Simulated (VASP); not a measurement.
# Re3B (Cmcm) in VASP: further runs

Re3B is run at these levels: LDA; tasks: single point.

All numbers are computed with VASP 6.6.1; they aren't measurements. Logs are shortened: lines on timing, memory, paths and dates and some standing lists are left out, and cuts for length are marked.

### Step 1. The cell of the first run

Symmetry: Cmcm, No. 63, orthorhombic system. The conventional cell has a = 2.866 Å, b = 9.280 Å, c = 7.234 Å, α = 90.00°, β = 90.00°, γ = 90.00°. Re (site symmetry m2m) has 3 B at 2.20 to 2.97 Å and 12 Re at 2.74 to 3.02 Å within 3.1 Å. Re (site symmetry m) has 3 B at 2.22 to 2.54 Å and 10 Re at 2.64 to 2.87 Å within 2.9 Å. B (site symmetry m2m) has 9 Re at 2.20 to 2.97 Å and 2 B at 2.87 Å within 3.0 Å.

### Step 2. Single point, LDA

Input file POSCAR:

```
Re3B
1.0
    1.4332446143     -4.6400931784      0.0000000000
    1.4332446143      4.6400931784      0.0000000000
    0.0000000000      0.0000000000      7.2344585132
Re B
6 2
Direct
    0.5755103388      0.4244896612      0.2500000000
    0.4244896612      0.5755103388      0.7500000000
    0.8668430558      0.1331569442      0.0647414397
    0.1331569442      0.8668430558      0.5647414397
    0.1331569442      0.8668430558      0.9352585603
    0.8668430558      0.1331569442      0.4352585603
    0.2549742834      0.7450257166      0.2500000000
    0.7450257166      0.2549742834      0.7500000000
```

Input file INCAR.step1:

```
PREC = Accurate ; ENCUT = 520
EDIFF = 1E-6 ; ISMEAR = 0
SIGMA = 0.1 ; LREAL = F
LASPH = T ; NELM = 80
ALGO = Fast ; ISIF = 2
LWAVE = F ; LCHARG = T
LMAXMIX = 4 ; GGA = CA
NBANDS = 34
```

Input file KPOINTS.step1:

```
regular mesh
0
Gamma
  8 8 4
```

Input file INCAR.step2:

```
PREC = Accurate ; ENCUT = 520
EDIFF = 1E-6 ; ISMEAR = -5
SIGMA = 0.1 ; LREAL = F
LASPH = T ; NELM = 80
ALGO = Fast ; ISIF = 2
LWAVE = F ; LCHARG = F
LMAXMIX = 4 ; GGA = CA
LORBIT = 11 ; NEDOS = 2001
ICHARG = 11
```

Input file KPOINTS.step2:

```
regular mesh
0
Gamma
  12 12 6
```

Potentials or basis: VASP PAW LDA potentials, release 64 (Re, B).

The run is started by

```bash
$ cat potpaw_LDA.64/Re/POTCAR potpaw_LDA.64/B/POTCAR > POTCAR
$ cp INCAR.step1 INCAR
$ cp KPOINTS.step1 KPOINTS
$ mpirun -np 1 vasp_std > vasp.out
$ cp INCAR.step2 INCAR
$ cp KPOINTS.step2 KPOINTS
$ mpirun -np 1 vasp_std > vasp.out
```

OUTCAR:

```text
PREC = Accurate
   ENCUT = 520
   EDIFF = 1E-6
   ISMEAR = -5
   LREAL = F
   LASPH = T
   NELM = 80
   ISIF = 2
   GGA = CA
   LORBIT = 11
   ICHARG = 11

 ion  position               nearest neighbor table
   1  0.576  0.424  0.250-   7 2.20   7 2.20   4 2.74   4 2.74   5 2.74   5 2.74   6 2.76   3 2.76
                             3 2.76   6 2.76   6 3.02   3 3.02
   2  0.424  0.576  0.750-   8 2.20   8 2.20   3 2.74   3 2.74   6 2.74   6 2.74   5 2.76   5 2.76
                             4 2.76   4 2.76   5 3.02   4 3.02
   3  0.867  0.133  0.065-   7 2.22   7 2.22   8 2.54   5 2.64   6 2.68   2 2.74   2 2.74   1 2.76
                             1 2.76   5 2.76   5 2.76   1 3.02
   4  0.133  0.867  0.565-   8 2.22   8 2.22   7 2.54   6 2.64   5 2.68   1 2.74   1 2.74   2 2.76
                             2 2.76   6 2.76   6 2.76   2 3.02
   5  0.133  0.867  0.935-   8 2.22   8 2.22   7 2.54   3 2.64   4 2.68   1 2.74   1 2.74   2 2.76
                             2 2.76   3 2.76   3 2.76   2 3.02
   6  0.867  0.133  0.435-   7 2.22   7 2.22   8 2.54   4 2.64   3 2.68   2 2.74   2 2.74   1 2.76
                             1 2.76   4 2.76   4 2.76   1 3.02
   7  0.255  0.745  0.250-   1 2.20   1 2.20   3 2.22   3 2.22   6 2.22   6 2.22   5 2.54   4 2.54

   8  0.745  0.255  0.750-   2 2.20   2 2.20   5 2.22   4 2.22   4 2.22   5 2.22   6 2.54   3 2.54

  LATTYP: Found a base centered orthorhombic cell.
 ALAT       =     2.8664892286
 B/A-ratio  =     3.2374747005
 C/A-ratio  =     2.5238045345

  Lattice vectors:

 A1 = (   1.4332446143,  -4.6400931784,   0.0000000000)
 A2 = (   1.4332446143,   4.6400931784,   0.0000000000)
 A3 = (   0.0000000000,   0.0000000000,   7.2344585132)

Analysis of symmetry for initial positions (statically):
=====================================================================
 Subroutine PRICEL returns:
 Original cell was already a primitive cell.

 Routine SETGRP: Setting up the symmetry group for a
 base centered orthorhombic supercell.

 Subroutine GETGRP returns: Found  8 space group operations
 (whereof  4 operations were pure point group operations)
 out of a pool of  8 trial point group operations.

The static configuration has the point symmetry C_2h.
 The point group associated with its full space group is D_2h.

Analysis of symmetry for dynamics (positions and initial velocities):
=====================================================================
 Subroutine PRICEL returns:
 Original cell was already a primitive cell.

 Routine SETGRP: Setting up the symmetry group for a
 base centered orthorhombic supercell.

 Subroutine GETGRP returns: Found  8 space group operations
 (whereof  4 operations were pure point group operations)
 out of a pool of  8 trial point group operations.

The dynamic configuration has the point symmetry C_2h.
 The point group associated with its full space group is D_2h.

 Subroutine INISYM returns: Found  8 space group operations
 (whereof  4 operations are pure point group operations),
 and found     1 'primitive' translations

----------------------------------------------------------------------------------------

                                     Primitive cell

  volume of cell :      96.2239

  direct lattice vectors                    reciprocal lattice vectors
     1.433244614 -4.640093178  0.000000000     0.348858803 -0.107756457  0.000000000
     1.433244614  4.640093178  0.000000000     0.348858803  0.107756457  0.000000000
     0.000000000  0.000000000  7.234458513     0.000000000  0.000000000  0.138227346

  length of vectors
     4.856403487  4.856403487  7.234458513     0.365121785  0.365121785  0.138227346

  position of ions in fractional coordinates (direct lattice)
     0.575510339  0.424489661  0.250000000
     0.424489661  0.575510339  0.750000000
     0.866843056  0.133156944  0.064741440
     0.133156944  0.866843056  0.564741440
     0.133156944  0.866843056  0.935258560
     0.866843056  0.133156944  0.435258560
     0.254974283  0.745025717  0.250000000
     0.745025717  0.254974283  0.750000000

  ion indices of the primitive-cell ions
   primitive index   ion index
                 1           1
                 2           2
                 3           3
                 4           4
                 5           5
                 6           6
                 7           7
                 8           8

----------------------------------------------------------------------------------------

 KPOINTS: regular mesh

Automatic generation of k-mesh.
 Grid dimensions read from file:
 generate k-points for:   12   12    6

 Generating k-lattice:

  Cartesian coordinates                     Fractional coordinates (reciprocal lattice)
     0.029071567 -0.008979705  0.000000000     0.083333333  0.000000000  0.000000000
     0.029071567  0.008979705  0.000000000     0.000000000  0.083333333  0.000000000
     0.000000000  0.000000000  0.023037891     0.000000000  0.000000000  0.166666667

  Length of vectors
     0.030426815  0.030426815  0.023037891

  Shift w.r.t. Gamma in fractional coordinates (k-lattice)
     0.000000000  0.000000000  0.000000000

 TETIRR: Found   1296 inequivalent tetrahedra from     5184

 Subroutine IBZKPT returns following result:
 ===========================================

 Found    172 irreducible k-points:

 Following reciprocal coordinates:
            Coordinates               Weight
  0.000000  0.000000  0.000000      1.000000
  0.083333  0.000000  0.000000      4.000000
  0.166667  0.000000  0.000000      4.000000
  0.250000  0.000000  0.000000      4.000000
  0.333333  0.000000  0.000000      4.000000
  0.416667  0.000000  0.000000      4.000000
[... 16 lines left out ...]
  0.500000  0.166667  0.000000      4.000000
 -0.416667  0.166667  0.000000      4.000000
 [... further k-points ...]
   k-points           NKPTS =    172   k-points in BZ     NKDIM =    172   number of bands    NBANDS=     29
   number of dos      NEDOS =   2001   number of ions     NIONS =      8
   total plane-waves  NPLWV =  69984
   dimension x,y,z NGX =    36 NGY =   36 NGZ =   54
   dimension x,y,z NGXF=    72 NGYF=   72 NGZF=  108
   ions per type =               6   2
   NGX,Y,Z   is equivalent  to a cutoff of  12.32, 12.32, 12.41 a.u.
   NGXF,Y,Z  is equivalent  to a cutoff of  24.65, 24.65, 24.82 a.u.
 SYSTEM =  unknown system
   PREC   = accura    normal or accurate (medium, high low for compatibility)
   ISTART =      0    job   : 0-new  1-cont  2-samecut
   ICHARG =     11    charge: 1-file 2-atom 10-const
   ISPIN  =      1    spin polarized calculation?
   LNONCOLLINEAR =      F non collinear calculations
   LSORBIT =      F    spin-orbit coupling
   LASPH  =      T    aspherical Exc in radial PAW
   ENCUT  =  520.0 eV  38.22 Ry    6.18 a.u.   9.03  9.03 13.45*2*pi/ulx,y,z
   NELM   =     80;   NELMIN=  2; NELMDL=  0     # of ELM steps
   EDIFF  = 0.1E-05   stopping-criterion for ELM
   LREAL  =      F    real-space projection
   EDIFFG = 0.1E-04   stopping-criterion for IOM
   NSW    =      0    number of steps for IOM
   IBRION =     -1    ionic relax: 0-MD 1-quasi-New 2-CG
   NFREE  =      0    steps in history (QN), initial steepest desc. (CG)
   ISIF   =      2    stress and relaxation
   ISYM   =      2    0-nonsym 1-usesym 2-fastsym
   POTIM  = 0.5000    time-step for ionic-motion
   TEBEG  =    0.0;   TEEND  =   0.0 temperature during run
   PSTRESS=    0.0 pullay stress
   NELECT =      48.0000    total number of electrons
   NUPDOWN=      -1.0000    fix difference up-down
   EMIN   =  10.00;   EMAX   =-10.00  energy-range for DOS
   EFERMI =   0.00;   METHOD = LEGACY
   ISMEAR =    -5;   SIGMA  =   0.10  broadening in eV -4-tet -1-fermi 0-gaus
   EFERMI_NEDOS =   21; number of points for ismear=-14 and -15
   IALGO  =     68    algorithm
   IMIX   =      4    mixing-type and parameters
     AMIX     =   0.40;   BMIX     =  1.00
     AMIX_MAG =   1.60;   BMIX_MAG =  1.00
  volume/ion in A,a.u.               =      12.03        81.17
  Fermi-wavevector in a.u.,A,eV,Ry     =   1.298357  2.453540 22.935772  1.685732
  Thomas-Fermi vector in A             =   2.429691
   LORBIT       =     11    0 simple, 1 ext, 2 COOP (PROOUT), +10 PAW based schemes
   GGA     = CA    functional components
   LHFCALC =     F    Hartree Fock is set to
   AEXX    =    0.0000 exact exchange contribution
   IVDW    =     0    specifies the selected vdW correction
   LEPSILON=     F    determine dielectric tensor
   LRPA    =     F    only Hartree local field effects (RPA)
 non-spin polarized calculation
 RMM-DIIS sequential band-by-band and
 Fermi weights with tetrahedron method with Bloechl corrections
  energy-cutoff  :      520.00
  volume of cell :       96.22
 maximum number of plane-waves:      2632

 number of electron      47.9999997 magnetization

 Free energy of the ion-electron system (eV)
  ---------------------------------------------------
  ext. energy  EPLUGINS =         0.00000000
  ---------------------------------------------------
  free energy    TOTEN  =       -99.19862919 eV

  energy without entropy =      -99.19862919  energy(sigma->0) =      -99.19862919

 E-fermi :   9.0161     XC(G=0): -13.9490

 val. band max:        9.0709281336   @ k =  -0.0833   0.0833   0.5000
 cond. band min:       8.9680188385   @ k =  -0.4167   0.2500   0.0000
 fundamental gap:     -0.1029092951
 Fermi energy:         9.0161140418

 k-point     1 :       0.0000    0.0000    0.0000
  band No.  band energies     occupation
      1      -3.2481      2.00000
      2      -1.1359      2.00000
      3       0.9114      2.00000
      4       1.0422      2.00000
      5       2.4594      2.00000
      6       3.3424      2.00000
[... 757 lines left out ...]
     28      10.3066      0.00000
     29      10.7738      0.00000

 [... further k-points ...]
[... 5 lines left out ...]
  --------------------------------------------------------------------------------------
  -------------------------------------------------------------------------------------
  Total        1.7158438      1.3025049      1.4532012      0.0000000      0.0000000      0.0000000
  in kB       28.5696742     21.6873706     24.1965405      0.0000000      0.0000000      0.0000000
  external PRESSURE =      24.8178618 kB  Pullay stress =       0.0000000 kB

 VOLUME and BASIS-vectors are now :
 -----------------------------------------------------------------------------
  energy-cutoff  :      520.00
  volume of cell :       96.22
      direct lattice vectors                 reciprocal lattice vectors
     1.433244614 -4.640093178  0.000000000     0.348858803 -0.107756457  0.000000000
     1.433244614  4.640093178  0.000000000     0.348858803  0.107756457  0.000000000
     0.000000000  0.000000000  7.234458513     0.000000000  0.000000000  0.138227346

 POSITION                                       TOTAL-FORCE (eV/Angst)
 -----------------------------------------------------------------------------------
      1.43324     -0.70075      1.80861         0.000000      0.038175     -0.000000
      1.43324      0.70075      5.42584         0.000000     -0.038175     -0.000000
      1.43324     -3.40437      0.46837         0.000000     -0.100280     -0.008716
      1.43324      3.40437      4.08560         0.000000      0.100280     -0.008716
      1.43324      3.40437      6.76609         0.000000      0.100280      0.008716
      1.43324     -3.40437      3.14886         0.000000     -0.100280      0.008716
      1.43324      2.27388      1.80861         0.000000      0.052304     -0.000000
      1.43324     -2.27388      5.42584         0.000000     -0.052304      0.000000
 -----------------------------------------------------------------------------------
    total drift:                                0.000000     -0.000000      0.000000

  FREE ENERGIE OF THE ION-ELECTRON SYSTEM (eV)
  ---------------------------------------------------
  free  energy   TOTEN  =       -99.1986291857 eV

  energy  without entropy=      -99.1986291857  energy(sigma->0) =      -99.19862919

 total charge

# of ion       s       p       d       tot
------------------------------------------
    1        0.598   0.710   4.994   6.302
    2        0.598   0.710   4.994   6.302
    3        0.603   0.726   5.008   6.337
    4        0.603   0.726   5.008   6.337
    5        0.603   0.726   5.008   6.337
    6        0.603   0.726   5.008   6.337
    7        0.703   1.246   0.000   1.949
    8        0.703   1.246   0.000   1.949
--------------------------------------------------
tot          5.015   6.814  30.021  41.850
```

It took 26 min on 1 thread of Intel Xeon Platinum 8488C (Sapphire Rapids), shared host; peak memory 0.48 GiB.

What came out:

- Valence electrons inside the program's atomic spheres: Re 6.30, 6.34 (each value once); B 1.95

Levels at points of the mesh, in eV from the Fermi level:
```tsv
k point	band 22	band 23	band 24	band 25	band 26	band 27
(0.00, 0.00, 0.00)	-1.62	-0.90	-0.78	-0.05	0.02	0.27
(0.50, 0.00, 0.00)	-0.82	-0.70	1.43	1.86	1.94	2.20
(0.50, 0.50, 0.00)	-1.74	-1.69	-1.16	-0.74	-0.60	0.68
(0.00, 0.00, 0.50)	-1.66	-1.15	-1.15	0.05	0.05	0.68
(0.50, 0.00, 0.50)	-1.26	0.74	0.74	1.60	1.60	2.33
(0.50, 0.50, 0.50)	-0.71	-0.69	-0.69	0.19	0.19	0.57
```

Caveat: spin-orbit coupling is left out, which moves the levels of the heavy elements.

### Step 3. Single point, LDA

This run uses another cell than the first one, of 13.79 Å³/atom.

Input file POSCAR:

```
Re3B
1.0
    1.4893371712     -4.8405097101      0.0000000000
    1.4893371712      4.8405097101      0.0000000000
    0.0000000000      0.0000000000      7.6511356738
Re B
6 2
Direct
    0.5782790937      0.4217209063      0.2500000000
    0.4217209063      0.5782790937      0.7500000000
    0.8644045306      0.1355954694      0.0662058705
    0.1355954694      0.8644045306      0.5662058705
    0.1355954694      0.8644045306      0.9337941295
    0.8644045306      0.1355954694      0.4337941295
    0.2559449945      0.7440550055      0.2500000000
    0.7440550055      0.2559449945      0.7500000000
```

Input file INCAR.step1:

```
PREC     = Accurate       # precision mode
ENCUT    = 520            # plane-wave cutoff, eV
EDIFF    = 1E-6           # SCF threshold, eV
ISMEAR   = -1             # smearing method
SIGMA    = 1.5            # smearing width, eV
LREAL    = F              # projectors in reciprocal space
LASPH    = T              # aspherical terms in the spheres
NELM     = 100            # most SCF steps
ALGO     = Fast           # electronic algorithm
ISIF     = 2              # what is computed and relaxed
LWAVE    = F              # write WAVECAR
LCHARG   = T              # write CHGCAR
LMAXMIX  = 4              # l up to which the mixer works
GGA      = CA             # functional
NBANDS   = 34             # bands
```

KPOINTS.step1 is that of step 2.

Input file INCAR.step2:

```
PREC     = Accurate       # precision mode
ENCUT    = 520            # plane-wave cutoff, eV
EDIFF    = 1E-6           # SCF threshold, eV
ISMEAR   = -5             # smearing method
SIGMA    = 1.5            # smearing width, eV
LREAL    = F              # projectors in reciprocal space
LASPH    = T              # aspherical terms in the spheres
NELM     = 100            # most SCF steps
ALGO     = Fast           # electronic algorithm
ISIF     = 2              # what is computed and relaxed
LWAVE    = F              # write WAVECAR
LCHARG   = F              # write CHGCAR
LMAXMIX  = 4              # l up to which the mixer works
GGA      = CA             # functional
LORBIT   = 11             # projections on sites
NEDOS    = 2001           # points of the DOS
ICHARG   = 11             # starting density
```

KPOINTS.step2 is that of step 2.

Potentials or basis: VASP PAW LDA potentials, release 64 (Re, B).

The run is started by

```bash
$ cat potpaw_LDA.64/Re/POTCAR potpaw_LDA.64/B/POTCAR > POTCAR
$ cp INCAR.step1 INCAR
$ cp KPOINTS.step1 KPOINTS
$ mpirun -np 1 vasp_std > vasp.out
$ cp INCAR.step2 INCAR
$ cp KPOINTS.step2 KPOINTS
$ mpirun -np 1 vasp_std > vasp.out
```

It took 56 min on 1 thread of Intel Xeon Platinum 8488C (Sapphire Rapids), shared host; peak memory 0.55 GiB.

It converged, with:

```yaml
Valence_electrons_inside_the_program's_atomic_spheres: Re 5.79, 5.87 (each value once); B 1.83
```

Levels at points of the mesh, in eV from the Fermi level:
```
           k point  band 22  band 23  band 24  band 25  band 26  band 27
(0.00, 0.00, 0.00)    -1.35    -0.75    -0.55    -0.12     0.02     0.32
(0.50, 0.00, 0.00)    -0.71    -0.60     1.12     1.54     1.57     1.81
(0.50, 0.50, 0.00)    -1.47    -1.34    -0.79    -0.61    -0.41     0.70
(0.00, 0.00, 0.50)    -1.50    -0.82    -0.82    -0.02    -0.02     0.62
(0.50, 0.00, 0.50)    -1.22     0.67     0.67     1.27     1.27     1.91
(0.50, 0.50, 0.50)    -0.82    -0.50    -0.50     0.17     0.17     0.54
```

Caveat: so wide a smearing shifts energies and pressures; spin-orbit coupling is left out, which moves the levels of the heavy elements.
